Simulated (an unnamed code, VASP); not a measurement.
**Cross-check of GdZn between VASP and the unnamed code**

Aim: how closely do two programs agree when they are given the same cell, functional and k mesh? The cell is taken from a series of VASP runs on this material, whose earlier steps may have relaxed, scaled or displaced it; both programs get it as it stands.

Main program and level: unnamed code; plane waves, with VASP 6.6.1 beside it; relaxation of cell and atoms at PBEsol with D3(BJ) and relaxation of cell and atoms at PBEsol, DFT+U.

**1. Set-up**

The structure is cubic, space group Pm-3m (No. 221). The conventional cell has a = 3.470 Å, b = 3.470 Å, c = 3.470 Å, α = 90.00°, β = 90.00°, γ = 90.00°. Gd has 8 Zn at 3.01 Å nearest. Zn has 8 Gd at 3.01 Å nearest. Farther neighbours are not listed.

**2. The unnamed code: relaxation of cell and atoms, PBEsol with D3(BJ)**

The unnamed code runs on its default PAW (the set named soft_2) files.

The relaxed volume is the usual yardstick between codes: its relative difference is about their pressure difference at one cell divided by the bulk modulus.

The input, input.yaml:

```yaml
crystal:
  lattice:
    - [3.4701770741, 0.0, 0.0]
    - [0.0, 3.4701770741, 0.0]
    - [0.0, 0.0, 3.4701770741]
  atoms:
    - { symbol: Gd, position: [0.0, 0.0, 0.0], spin: 7.0 }
    - { symbol: Zn, position: [0.5, 0.5, 0.5] }
hamiltonian:
  xc: pbesol
  pseudopotentials: { kind: paw }
  dispersion: d3bj
magnetization:
  spin_polarized: true
kpoints:
  mp_grid: { grid: [12, 12, 12] }
scf:
  occupations: { method: methfessel_paxton, width: 0.15 }
relax:
  f_tol: 0.01
  max_steps: 60
  cell: { stress_tol: 0.05 }
output:
  forces: true
  stress: true
```

On the command line:

```sh
> dft run input.yaml --threads 4 --pin off --max-ram 9216MiB --backend cpu --events-out ev --progress --plain --runs-dir out
```

Numbers of over 12 decimals in the logs are rounded to 6 here.

The log of the run:

```text
Engine: dft, aarch64-unknown-linux-gnu
Pseudopotentials: kind: paw
Pseudopotential: Gd, paw, valence charge 18, recommended cutoff 420 eV (normal), Gd.paw
Pseudopotential: Zn, paw, valence charge 12, recommended cutoff 420 eV (normal), Zn.paw
Functional definition: PBEsol
  exchange = pbesol_x
  correlation = pbesol_c
Crystal: 2 atoms, lattice volume = 41.788 Å³
Basis set: ecut = 420 eV, 799 PW (Γ), exchange–correlation on 48×48×48 points (8 copies of the dense FFT grid, shifted against one another)
Bands: 23, of which v1, the nominal top of the filled ones, is band 15 counted from 1 (14 counted from 0)
Symmetry: 48 space group operations
Space group: Pm-3m (ITA 221), of the structure as read, at distance tolerance 3.5e-5 Å
Magnetic group: BNS 221.92 (UNI 1594), of the structure as read, at distance tolerance 3.5e-5 Å
k-points: 84 of 1728
Non-local potential: Gd, projectors of the file, l = 0: 3, l = 1: 2, l = 2: 2, l = 3: 3
Non-local potential: Zn, projectors of the file, l = 0: 2, l = 1: 2, l = 2: 3, l = 3: 1
PAW form: soft (Blöchl's): semilocal exchange-correlation on the pseudo side does not see the compensation charge
PAW frozen core: Gd, regenerated for the run's functional, and the local potential with it (the file was generated under x = pbe(κ = 0.804, μ = 0.219515), c = pbe(β = 0.066725))
PAW frozen core: Zn, regenerated for the run's functional, and the local potential with it (the file was generated under x = pbe(κ = 0.804, μ = 0.219515), c = pbe(β = 0.066725))
PAW one-centre angular grid: Gd, 590 points (default); XC on 64 Gauss nodes
PAW one-centre angular grid: Zn, 590 points (default); XC on 64 Gauss nodes
Initial density: superposition of atomic densities (chi_scale 0.1, normalization cell)
Starting moments: Σ|m| = 7 μB on 1 of 2 sites
Initial wavefunctions: pseudopotential atomic-orbital guess
Functional: x = pbesol(κ = 0.804, μ = 0.123457), c = pbesol(β = 0.046)
SCF iter   1: F=—  HF=-12510.644727 eV  |F-HF|=—  |Δ(HF+E_count)|=         —  Δρ=4.04e-2 (↑2.89e-2 ↓4.04e-2)  dr2=1.32e0  dr2_m=8.93e-2  M=7.142 μB ∫|m|=7.155 μB  β_m=0.30  ethr=3.10e-3  ⟨swp⟩=5.1  Hψ=16956  notcnv=0
Mixer restart at iter 1: flushing history
preconditioner: auto → Kerker (q_TF=auto, 2.582 Å⁻¹)  [metal: Δε(μ)=0.017 eV  Ē_g=10.111 eV  σ=0.150 eV  W_gap=0.06  n_scr=18 (ndim 8)  ℏωp=30.4 eV  f_vac=0.000  D(μ)=2.48/eV (n_scr^D=26)]
spin=Collinear: Kerker preconditioning applied to the charge; magnetization (m = ρ↑ − ρ↓) channel mixes plain (no charge-response kernel on spin).
SCF iter   2: F=—  HF=-12510.459961 eV  |F-HF|=—  |Δ(HF+E_count)|=   1.85e-1  Δρ=2.44e-2 (↑1.11e-2 ↓2.44e-2)  dr2=3.14e-1  dr2_m=6.48e-2  M=7.164 μB ∫|m|=7.179 μB  β_m=0.42  ethr=3.10e-3  ⟨swp⟩=2.0  Hψ=8298  notcnv=0  defer=50
SCF iter   3: F=—  HF=-12510.483819 eV  |F-HF|=—  |Δ(HF+E_count)|=   2.39e-2  Δρ=1.72e-2 (↑7.83e-3 ↓1.72e-2)  dr2=1.56e-1  dr2_m=3.30e-2  M=7.228 μB ∫|m|=7.245 μB  β_m=0.40  ethr=1.05e-3  ⟨swp⟩=2.4  Hψ=7170  notcnv=0  defer=60
SCF iter   4: F=—  HF=-12510.518173 eV  |F-HF|=—  |Δ(HF+E_count)|=   3.44e-2  Δρ=8.03e-3 (↑3.41e-3 ↓8.03e-3)  dr2=2.81e-2  dr2_m=7.05e-3  M=7.321 μB ∫|m|=7.338 μB  β_m=0.74  ethr=5.21e-4  ⟨swp⟩=2.0  Hψ=7145  notcnv=0  defer=61
SCF iter   5: F=—  HF=-12510.544776 eV  |F-HF|=—  |Δ(HF+E_count)|=   2.66e-2  Δρ=2.25e-3 (↑2.25e-3 ↓1.62e-3)  dr2=2.98e-3  dr2_m=3.35e-4  M=7.411 μB ∫|m|=7.424 μB  β_m=0.62  ethr=9.35e-5  ⟨swp⟩=2.0  Hψ=8925  notcnv=0  defer=127
SCF iter   6: F=—  HF=-12510.542334 eV  |F-HF|=—  |Δ(HF+E_count)|=   2.44e-3  Δρ=7.02e-4 (↑6.08e-4 ↓7.02e-4)  dr2=5.52e-4  dr2_m=2.93e-5  M=7.424 μB ∫|m|=7.437 μB  β_m=0.81  ethr=9.93e-6  ⟨swp⟩=2.4  Hψ=6623  notcnv=0  defer=84
SCF iter   7: F=—  HF=-12510.542482 eV  |F-HF|=—  |Δ(HF+E_count)|=   1.48e-4  Δρ=3.43e-4 (↑3.43e-4 ↓3.11e-4)  dr2=7.18e-5  dr2_m=4.57e-6  M=7.429 μB ∫|m|=7.442 μB  β_m=0.91  ethr=1.84e-6  ⟨swp⟩=2.1  Hψ=5813  notcnv=0  defer=118
SCF iter   8: F=—  HF=-12510.532492 eV  |F-HF|=—  |Δ(HF+E_count)|=         —  Δρ=5.32e-4 (↑2.19e-4 ↓5.32e-4)  dr2=1.03e-4  dr2_m=3.31e-5  M=7.440 μB ∫|m|=7.452 μB  β_m=0.91  ethr=2.39e-7  ⟨swp⟩=2.1  Hψ=4873  notcnv=0  defer=118
Mixer restart at iter 8: flushing history
iteration 8: the input's own smearing fills from here on; a Gaussian of 0.15 eV has filled iterations ahead of it
SCF iter   9: F=—  HF=-12510.532551 eV  |F-HF|=—  |Δ(HF+E_count)|=   5.92e-5  S|Δr|=    0.00e0  Δρ=4.10e-4 (↑2.48e-4 ↓4.10e-4)  dr2=1.50e-4  dr2_m=3.63e-6  M=7.436 μB ∫|m|=7.449 μB  β_m=0.70  ethr=2.39e-7  ⟨swp⟩=2.0  Hψ=6297  notcnv=0  defer=118
SCF iter  10: F=—  HF=-12510.532478 eV  |F-HF|=—  |Δ(HF+E_count)|=   7.28e-5  S|Δr|=    0.00e0  Δρ=1.42e-4 (↑7.34e-5 ↓1.42e-4)  dr2=1.21e-5  dr2_m=1.49e-6  M=7.440 μB ∫|m|=7.453 μB  β_m=0.70  ethr=2.39e-7  ⟨swp⟩=2.1  Hψ=6290  notcnv=0  defer=118
SCF iter  11: F=—  HF=-12510.532476 eV  |F-HF|=—  |Δ(HF+E_count)|=   2.02e-6  S|Δr|=    0.00e0  Δρ=3.96e-5 (↑3.66e-5 ↓3.96e-5)  dr2=1.90e-6  dr2_m=6.64e-8  M=7.440 μB ∫|m|=7.453 μB  β_m=0.64  ethr=4.02e-8  ⟨swp⟩=2.3  Hψ=6169  notcnv=0  defer=118
SCF iter  12: F=—  HF=-12510.532475 eV  |F-HF|=—  |Δ(HF+E_count)|=   4.92e-7  S|Δr|=    0.00e0  Δρ=1.72e-5 (↑1.47e-5 ↓1.72e-5)  dr2=3.31e-7  dr2_m=4.28e-9  M=7.440 μB ∫|m|=7.453 μB  β_m=0.72  ethr=6.32e-9  ⟨swp⟩=2.4  Hψ=5484  notcnv=0  defer=118
SCF iter  13: F=-12510.532475 eV  HF=-12510.532475 eV  |F-HF|=7.41e-9  |Δ(HF+E_count)|=   8.33e-9  S|Δr|=    0.00e0  Δρ=4.80e-6 (↑3.81e-6 ↓4.80e-6)  dr2=2.80e-8  dr2_m=4.42e-10  M=7.440 μB ∫|m|=7.453 μB  ethr=3.33e-10  ⟨swp⟩=4.6  Hψ=12269  notcnv=0
SCF 1 converged in 13 iterations: F = -12510.532475 eV  dr2 = 2.80e-8
  greatest PAW one-centre occupation: 0.999 electrons in one spin orbital (limit 2), on the Gd atom at site 0 (counted from 0), in its partial waves of l = 0
relax step   1: F+E_penalty+E_count = -12510.53247545 eV  Δ(F+E_penalty+E_count) = +0.000e0 eV  max|allowed force component| = 2.735e-29 eV/Å  Δτ_max = 0.0000 Å  P = -0.082 GPa  Ω = 41.788 Å³  (13 SCF iters, dr2 threshold 1.00e-7 eV, accepted)
[...]
relax step   2: F+E_penalty+E_count = -12510.53251144 eV  Δ(F+E_penalty+E_count) = -3.599e-5 eV  max|allowed force component| = 7.100e-30 eV/Å  Δτ_max = 0.0000 Å  P = +0.042 GPa  Ω = 41.713 Å³  energy of the carried Pulay correction = +2.668e-5 eV  (6 SCF iters, dr2 threshold 1.67e-8 eV, accepted)
[...]
relax step   3: F+E_penalty+E_count = -12510.53248557 eV  Δ(F+E_penalty+E_count) = +2.587e-5 eV  max|allowed force component| = 3.418e-30 eV/Å  Δτ_max = 0.0000 Å  P = +0.042 GPa  Ω = 41.713 Å³  stress off target by 4.16e-2 GPa  SCF on the basis re-selected at this cell (its energy is not comparable with the rows above)  (6 SCF iters)
basis re-selected at this cell: Δ(F+E_penalty+E_count) = +2.587e-5 eV, ΔP = -0.001 GPa vs the last step (what re-selecting the basis moved, of the pressure what is left beyond the Pulay correction that the steps carried, after the strain that the cell walked since its last selection, with what the two solves' SCF thresholds leave and, on support functions, any second-order correction that the steps lacked; it is no m [...]
SCF converged after 6 iterations
Stability not checked: this state was not tested for a lower state beside it, because cold or Methfessel-Paxton smearing, or corrected tetrahedra, fill the levels in a way that the test cannot read (fill_not_monotonic; see scf.lower_state_search)
Magnetization: 7.4398 μB (18.7199 up, 11.2801 down)
Absolute magnetization: 7.4533 μB (∫|ρ↑−ρ↓|, with the PAW one-centre terms)
Spin contamination: 0.0208 ħ² per cell (⟨S²⟩ above its minimum at these occupations)
Per-site moments (μB) at R_I (Å): [(7.116535, 1.238929), (0.024535, 1.238929)]
Free energy (F): -12510.532486 eV
Harris-Foulkes:  -12510.532486 eV  (|F-HF|=3.64e-12)
Internal energy: -12510.531216 eV  (E = F + TS)
E sigma→0 (E₀):  -12510.532168 eV
Entropy (-TS):   -0.001270 eV (-0.635 meV/atom)
Fermi energy:    13.665820 eV
--- Per-component energies (eV) ---
  E_band       = 83.683352
  E_kinetic    = 538.527799
  E_local      = -3390.239217  (includes V_loc(G=0)·N_el)
  E_nonlocal   = 901.230361
  E_hartree    = 1417.495713
  E_xc         = -369.993499
  E_vxc        = -308.308064  (∫ρ·V_xc dr)
  E_paw        = -8132.166318  (= ΣΔE_a)
  E_vpaw       = -492.518668  (= ΣTr[D̂ρ^β])
  E_aug_tail   = -0.000378  (compensation charges beyond the density's cutoff)
  E_ewald      = -3475.851543
  E_disp       = -0.992659  (pairwise vdW)
  E_core_change = 1.458526  (= ΣΔE_core)
  E_smearing   = -0.001270  (= −TS)
  E_closure    = 0.000000  (closes the sum)
  Σ components = -12510.532486   (vs F -12510.532486, Δ=0.00e0)
--- Forces (eV/Å), atoms counted from 1 ---
  atom   1  Gd     0.00000000    -0.00000000    -0.00000000
  atom   2  Zn    -0.00000000     0.00000000     0.00000000
  max |Σ_I F_I| component: 3.68e-30 eV/Å
--- Stress (GPa, compression-positive) ---
        0.041592       0.000000       0.000000
        0.000000       0.041592       0.000000
        0.000000       0.000000       0.041592
  P = ⅓ Tr σ = 0.0416 GPa (0.416 kbar)
--- Relaxed structure (2 steps of the walk, 2 accepted, 1 SCFs on fresh bases) ---
  F+E_penalty+E_count = -12510.53248557 eV   max|allowed force component| = 3.418e-30 eV/Å   (the final SCF, on the basis selected at the relaxed cell)
  cell:  # Å, volume = 41.7133 Å³
    - [3.468100, 0, 0.0]
    - [0, 3.468100, 0.0]
    - [0.0, 0.0, 3.468100]
  atoms:
    - { symbol: Gd, position: [0, 0, 0.0] }
    - { symbol: Zn, position: [0.5, 0.5, 0.5] }
```

It took 6 s on 4 threads of Arm Neoverse V2, shared host; peak memory 0.43 GiB; 22 s of CPU time.

(Continued in part 2 of 3.)

[Lines on the potential files, build, host, timing and source positions are cut from VASP's logs without a mark.]

[Logs are printed without paths, hosts, clocks, repeated set-up lines and the standing remarks that a program may print on its own settings, such as how far it seeks lower states.]

[Hosts, paths, dates, database ids (printed as entryN), source tags and the programs' standing remarks are cut or masked in the printed files.]
